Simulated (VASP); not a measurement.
# HfZn3 (P6_3/mmc) in VASP: single point with r2SCAN

Aim: the single point of HfZn3 with r2SCAN.

All numbers are computed with VASP 6.6.1; they aren't measurements. Logs are shortened: lines on timing, memory, paths and dates and some standing lists are left out, and cuts for length are marked.

### 1 The cell of the first run

The structure is hexagonal, space group P6_3/mmc (No. 194). The conventional cell has a = 5.765 Å, b = 5.765 Å, c = 4.339 Å, α = 90.00°, β = 90.00°, γ = 120.00°. Within 3.7 Å of Hf (site symmetry -6m2) lie 12 Zn at 2.78 to 2.88 Å. Zn (site symmetry mm2) has 8 Zn at 2.69 to 3.02 Å and 4 Hf at 2.78 to 2.88 Å within 3.5 Å.

### 2 Single point, r2SCAN

The input, POSCAR:

```
HfZn3
1.0
    5.7652170000      0.0000000000      0.0000000000
   -2.8826090000      4.9928240000      0.0000000000
    0.0000000000      0.0000000000      4.3389180000
Hf Zn
2 6
Direct
    0.3333333333      0.6666666667      0.7500000000
    0.6666666667      0.3333333333      0.2500000000
    0.1589140000      0.3178270000      0.2500000000
    0.6821730000      0.8410860000      0.2500000000
    0.1589140000      0.8410860000      0.2500000000
    0.8410860000      0.6821730000      0.7500000000
    0.3178270000      0.1589140000      0.7500000000
    0.8410860000      0.1589140000      0.7500000000
```

The input, INCAR.step1:

```
PREC = Accurate
ENCUT = 520
ISMEAR = -1
SIGMA = 0.1
LREAL = False
LASPH = True
NELM = 100
NBANDS = 56
GGA = PE
ALGO = Normal
EDIFF = 1E-4
LWAVE = True
LCHARG = False
```

The input, INCAR.step2:

```
PREC = Accurate
ENCUT = 520
EDIFF = 1E-6
ISMEAR = -1
SIGMA = 0.1
LREAL = False
LASPH = True
NELM = 100
ALGO = Normal
ISIF = 2
LWAVE = False
LCHARG = False
METAGGA = R2SCAN
LMIXTAU = True
NBANDS = 56
ISTART = 1
```

The input, KPOINTS:

```
regular mesh
0
Gamma
  4 4 5
```

Potentials or basis: VASP PAW PBE potentials, release 64 (Hf_pv, Zn).

Started as:

```console
$ cat potpaw_PBE.64/Hf_pv/POTCAR potpaw_PBE.64/Zn/POTCAR > POTCAR
$ cp INCAR.step1 INCAR
$ mpirun -np 1 vasp_std > vasp.out
$ cp INCAR.step2 INCAR
$ mpirun -np 1 vasp_std > vasp.out
```

OUTCAR:

```text
PREC = Accurate
   ENCUT = 520
   EDIFF = 1E-6
   ISMEAR = -1
   LREAL = False
   LASPH = True
   NELM = 100
   ISIF = 2
   METAGGA = R2SCAN
   ISTART = 1

 ion  position               nearest neighbor table
   1  0.333  0.667  0.750-   5 2.78   5 2.78   3 2.78   3 2.78   4 2.78   4 2.78   7 2.88   6 2.88
                             8 2.88   8 2.88   7 2.88   6 2.88
   2  0.667  0.333  0.250-   8 2.78   8 2.78   6 2.78   6 2.78   7 2.78   7 2.78   4 2.88   3 2.88
                             5 2.88   5 2.88   4 2.88   3 2.88
   3  0.159  0.318  0.250-   7 2.69   7 2.69   8 2.69   8 2.69   4 2.75   5 2.75   1 2.78   1 2.78
                             2 2.88   2 2.88   4 3.02   5 3.02
   4  0.682  0.841  0.250-   6 2.69   6 2.69   8 2.69   8 2.69   3 2.75   5 2.75   1 2.78   1 2.78
                             2 2.88   2 2.88   3 3.02   5 3.02
   5  0.159  0.841  0.250-   7 2.69   7 2.69   6 2.69   6 2.69   3 2.75   4 2.75   1 2.78   1 2.78
                             2 2.88   2 2.88   3 3.02   4 3.02
   6  0.841  0.682  0.750-   4 2.69   4 2.69   5 2.69   5 2.69   7 2.75   8 2.75   2 2.78   2 2.78
                             1 2.88   1 2.88   7 3.02   8 3.02
   7  0.318  0.159  0.750-   3 2.69   3 2.69   5 2.69   5 2.69   6 2.75   8 2.75   2 2.78   2 2.78
                             1 2.88   1 2.88   6 3.02   8 3.02
   8  0.841  0.159  0.750-   4 2.69   4 2.69   3 2.69   3 2.69   6 2.75   7 2.75   2 2.78   2 2.78
                             1 2.88   1 2.88   6 3.02   7 3.02

  LATTYP: Found a hexagonal cell.
 ALAT       =     5.7652170000
 C/A-ratio  =     0.7526027208

  Lattice vectors:

 A1 = (   5.7652170000,   0.0000000000,   0.0000000000)
 A2 = (  -2.8826090000,   4.9928240000,   0.0000000000)
 A3 = (   0.0000000000,   0.0000000000,   4.3389180000)

Analysis of symmetry for initial positions (statically):
=====================================================================
 Subroutine PRICEL returns:
 Original cell was already a primitive cell.

 Routine SETGRP: Setting up the symmetry group for a
 hexagonal supercell.

 Subroutine GETGRP returns: Found 24 space group operations
 (whereof 12 operations were pure point group operations)
 out of a pool of 24 trial point group operations.

The static configuration has the point symmetry D_3d.
 The point group associated with its full space group is D_6h.

Analysis of symmetry for dynamics (positions and initial velocities):
=====================================================================
 Subroutine PRICEL returns:
 Original cell was already a primitive cell.

 Routine SETGRP: Setting up the symmetry group for a
 hexagonal supercell.

 Subroutine GETGRP returns: Found 24 space group operations
 (whereof 12 operations were pure point group operations)
 out of a pool of 24 trial point group operations.

The dynamic configuration has the point symmetry D_3d.
 The point group associated with its full space group is D_6h.

 Subroutine INISYM returns: Found 24 space group operations
 (whereof 12 operations are pure point group operations),
 and found     1 'primitive' translations

----------------------------------------------------------------------------------------

                                     Primitive cell

  volume of cell :     124.8945

  direct lattice vectors                    reciprocal lattice vectors
     5.765217000  0.000000000  0.000000000     0.173454009  0.100143744  0.000000000
    -2.882609000  4.992824000  0.000000000     0.000000000  0.200287453  0.000000000
     0.000000000  0.000000000  4.338918000     0.000000000  0.000000000  0.230472205

  length of vectors
     5.765217000  5.765216921  4.338918000     0.200287450  0.200287453  0.230472205

  position of ions in fractional coordinates (direct lattice)
     0.333333333  0.666666667  0.750000000
     0.666666667  0.333333333  0.250000000
     0.158914000  0.317827000  0.250000000
     0.682173000  0.841086000  0.250000000
     0.158914000  0.841086000  0.250000000
     0.841086000  0.682173000  0.750000000
     0.317827000  0.158914000  0.750000000
     0.841086000  0.158914000  0.750000000

  ion indices of the primitive-cell ions
   primitive index   ion index
                 1           1
                 2           2
                 3           3
                 4           4
                 5           5
                 6           6
                 7           7
                 8           8

----------------------------------------------------------------------------------------

 KPOINTS: regular mesh

Automatic generation of k-mesh.
 Grid dimensions read from file:
 generate k-points for:    4    4    5

 Generating k-lattice:

  Cartesian coordinates                     Fractional coordinates (reciprocal lattice)
     0.043363502  0.025035936  0.000000000     0.250000000 -0.000000000  0.000000000
     0.000000000  0.050071863  0.000000000     0.000000000  0.250000000  0.000000000
     0.000000000  0.000000000  0.046094441     0.000000000  0.000000000  0.200000000

  Length of vectors
     0.050071862  0.050071863  0.046094441

  Shift w.r.t. Gamma in fractional coordinates (k-lattice)
     0.000000000  0.000000000  0.000000000

 Subroutine IBZKPT returns following result:
 ===========================================

 Found     12 irreducible k-points:

 Following reciprocal coordinates:
            Coordinates               Weight
  0.000000  0.000000  0.000000      1.000000
  0.250000  0.000000  0.000000      6.000000
  0.500000  0.000000  0.000000      3.000000
  0.250000  0.250000  0.000000      6.000000
  0.000000  0.000000  0.200000      2.000000
  0.250000  0.000000  0.200000     12.000000
  0.500000  0.000000  0.200000      6.000000
  0.250000  0.250000  0.200000     12.000000
  0.000000  0.000000  0.400000      2.000000
  0.250000  0.000000  0.400000     12.000000
  0.500000  0.000000  0.400000      6.000000
  0.250000  0.250000  0.400000     12.000000
   k-points           NKPTS =     12   k-points in BZ     NKDIM =     12   number of bands    NBANDS=     56
   number of dos      NEDOS =    301   number of ions     NIONS =      8
   total plane-waves  NPLWV =  73728
   dimension x,y,z NGX =    48 NGY =   48 NGZ =   32
   dimension x,y,z NGXF=    96 NGYF=   96 NGZF=   64
   ions per type =               2   6
   NGX,Y,Z   is equivalent  to a cutoff of  13.84, 13.84, 12.26 a.u.
   NGXF,Y,Z  is equivalent  to a cutoff of  27.68, 27.68, 24.52 a.u.
 SYSTEM =  unknown system
   PREC   = accura    normal or accurate (medium, high low for compatibility)
   ISTART =      1    job   : 0-new  1-cont  2-samecut
   ICHARG =      0    charge: 1-file 2-atom 10-const
   ISPIN  =      1    spin polarized calculation?
   LNONCOLLINEAR =      F non collinear calculations
   LSORBIT =      F    spin-orbit coupling
   LASPH  =      T    aspherical Exc in radial PAW
   ENCUT  =  520.0 eV  38.22 Ry    6.18 a.u.  10.72 10.72  8.07*2*pi/ulx,y,z
   NELM   =    100;   NELMIN=  2; NELMDL=  0     # of ELM steps
   EDIFF  = 0.1E-05   stopping-criterion for ELM
   LREAL  =      F    real-space projection
   EDIFFG = 0.1E-04   stopping-criterion for IOM
   NSW    =      0    number of steps for IOM
   IBRION =     -1    ionic relax: 0-MD 1-quasi-New 2-CG
   NFREE  =      0    steps in history (QN), initial steepest desc. (CG)
   ISIF   =      2    stress and relaxation
   ISYM   =      2    0-nonsym 1-usesym 2-fastsym
   POTIM  = 0.5000    time-step for ionic-motion
   TEBEG  =    0.0;   TEEND  =   0.0 temperature during run
   PSTRESS=    0.0 pullay stress
   NELECT =      92.0000    total number of electrons
   NUPDOWN=      -1.0000    fix difference up-down
   EMIN   =  10.00;   EMAX   =-10.00  energy-range for DOS
   EFERMI =   0.00;   METHOD = LEGACY
   ISMEAR =    -1;   SIGMA  =   0.10  broadening in eV -4-tet -1-fermi 0-gaus
   EFERMI_NEDOS =   21; number of points for ismear=-14 and -15
   IALGO  =     38    algorithm
   IMIX   =      4    mixing-type and parameters
     AMIX     =   0.40;   BMIX     =  1.00
     AMIX_MAG =   1.60;   BMIX_MAG =  1.00
  volume/ion in A,a.u.               =      15.61       105.35
  Fermi-wavevector in a.u.,A,eV,Ry     =   1.478506  2.793971 29.742049  2.185979
  Thomas-Fermi vector in A             =   2.592778
   LORBIT       =      0    0 simple, 1 ext, 2 COOP (PROOUT), +10 PAW based schemes
   METAGGA = R2SCAN    functional components
   LHFCALC =     F    Hartree Fock is set to
   AEXX    =    0.0000 exact exchange contribution
   IVDW    =     0    specifies the selected vdW correction
   LEPSILON=     F    determine dielectric tensor
   LRPA    =     F    only Hartree local field effects (RPA)
 non-spin polarized calculation
  energy-cutoff  :      520.00
  volume of cell :      124.89
 maximum number of plane-waves:      3401
 NGX is ok and might be reduce to    48
   NGX = 21   NGY = 21   NGZ = 17

 number of electron      92.0000000 magnetization

 Free energy of the ion-electron system (eV)
  ---------------------------------------------------
  ext. energy  EPLUGINS =         0.00000000
  ---------------------------------------------------
  free energy    TOTEN  =      -145.62085216 eV

  energy without entropy =     -145.52652165  energy(sigma->0) =     -145.57368691

 E-fermi :   3.8887     XC(G=0): -12.9908

 val. band max:        3.8134552297   @ k =   0.0000   0.0000   0.2000
 cond. band min:       3.9801097679   @ k =   0.2500   0.0000   0.0000
 fundamental gap:      0.1666545382
 Fermi energy:         3.8886861733

 k-point     1 :       0.0000    0.0000    0.0000
  band No.  band energies     occupation
      1     -28.2447      2.00000
      2     -28.2112      2.00000
      3     -28.1399      2.00000
      4     -28.1399      2.00000
      5     -28.0985      2.00000
      6     -28.0985      2.00000
[... 48 lines left out ...]
     55       9.2332      0.00000
     56      10.2676      0.00000

 k-point     2 :       0.2500    0.0000    0.0000
  band No.  band energies     occupation
      1     -28.2405      2.00000
      2     -28.2155      2.00000
      3     -28.1430      2.00000
      4     -28.1375      2.00000
      5     -28.1037      2.00000
      6     -28.0963      2.00000
[... 48 lines left out ...]
     55       8.8903      0.00000
     56       9.3335      0.00000

 k-point     3 :       0.5000    0.0000    0.0000
  band No.  band energies     occupation
      1     -28.2336      2.00000
      2     -28.2224      2.00000
      3     -28.1458      2.00000
      4     -28.1340      2.00000
      5     -28.1100      2.00000
      6     -28.0944      2.00000
[... 464 lines left out ...]
 k-point    11 :       0.5000    0.0000    0.4000
  band No.  band energies     occupation
      1     -28.2508      2.00000
      2     -28.2473      2.00000
      3     -28.1264      2.00000
      4     -28.1196      2.00000
      5     -28.1123      2.00000
      6     -28.1105      2.00000
[... 48 lines left out ...]
     55       8.7723      0.00000
     56       9.0782      0.00000

 k-point    12 :       0.2500    0.2500    0.4000
  band No.  band energies     occupation
      1     -28.2507      2.00000
      2     -28.2473      2.00000
      3     -28.1276      2.00000
      4     -28.1178      2.00000
      5     -28.1127      2.00000
      6     -28.1108      2.00000
[... 48 lines left out ...]
     55       8.6120      0.00000
     56       9.0035      0.00000

------------------------ aborting loop because EDIFF is reached ----------------------------------------

  FORCE on cell =-STRESS in cart. coord.  units (eV):
  Direction    XX          YY          ZZ          XY          YZ          ZX
  --------------------------------------------------------------------------------------
  -------------------------------------------------------------------------------------
  Total        0.5842512      0.5842511     -0.6117182     -0.0000001      0.0000000      0.0000000
  in kB        7.4949173      7.4949161     -7.8472700     -0.0000008      0.0000000      0.0000000
  external PRESSURE =       2.3808545 kB  Pullay stress =       0.0000000 kB

 VOLUME and BASIS-vectors are now :
 -----------------------------------------------------------------------------
  energy-cutoff  :      520.00
  volume of cell :      124.89
      direct lattice vectors                 reciprocal lattice vectors
     5.765217000  0.000000000  0.000000000     0.173454009  0.100143744  0.000000000
    -2.882609000  4.992824000  0.000000000     0.000000000  0.200287453  0.000000000
     0.000000000  0.000000000  4.338918000     0.000000000  0.000000000  0.230472205

 POSITION                                       TOTAL-FORCE (eV/Angst)
 -----------------------------------------------------------------------------------
     -0.00000      3.32855      3.25419        -0.000000     -0.000000      0.000000
      2.88261      1.66427      1.08473        -0.000000      0.000000      0.000000
      0.00000      1.58685      1.08473         0.000000     -0.075313      0.000000
      1.50835      4.19939      1.08473         0.065223      0.037657      0.000000
     -1.50835      4.19939      1.08473        -0.065223      0.037657      0.000000
      2.88261      3.40597      3.25419        -0.000000      0.075313     -0.000000
      1.37425      0.79343      3.25419        -0.065223     -0.037657      0.000000
      4.39096      0.79343      3.25419         0.065223     -0.037657      0.000000
 -----------------------------------------------------------------------------------
    total drift:                               -0.000000      0.000000      0.000000

  FREE ENERGIE OF THE ION-ELECTRON SYSTEM (eV)
  ---------------------------------------------------
  free  energy   TOTEN  =      -145.6208521608 eV

  energy  without entropy=     -145.5265216540  energy(sigma->0) =     -145.57368691
```

Run time: 8.9 min. Hardware: 1 thread of Intel Xeon 8259CL, shared host; peak memory 0.32 GiB.

What came out:

- Free energy: -145.6209 eV
- Pressure: 0.2 GPa
- Largest force: 0.075 eV/Å
- Band gap on the k mesh: zero (bands 46 and 47 overlap by 1.74 eV)

Forces in eV/Å, atoms in the order of the input:
```
Hf   0.000  0.000  0.000
Hf   0.000  0.000  0.000
Zn   0.000 -0.075  0.000
Zn   0.065  0.038  0.000
Zn  -0.065  0.038  0.000
Zn   0.000  0.075  0.000
Zn  -0.065 -0.038  0.000
Zn   0.065 -0.038  0.000
```

Levels at points of the mesh, in eV from the Fermi level:
```csv
k point,band 44,band 45,band 46,band 47,band 48,band 49
"(0.00, 0.00, 0.00)",-1.57,0.51,0.51,0.74,0.77,0.77
"(0.50, 0.00, 0.00)",-1.04,-0.62,-0.28,0.17,1.04,1.74
```

Caveat: the PAW data sets were made with another functional, which shifts forces and pressure a little; spin-orbit coupling is left out, which moves the levels of the heavy elements.

The gap in the log of VASP goes by the Fermi energy; the results here count the filled bands.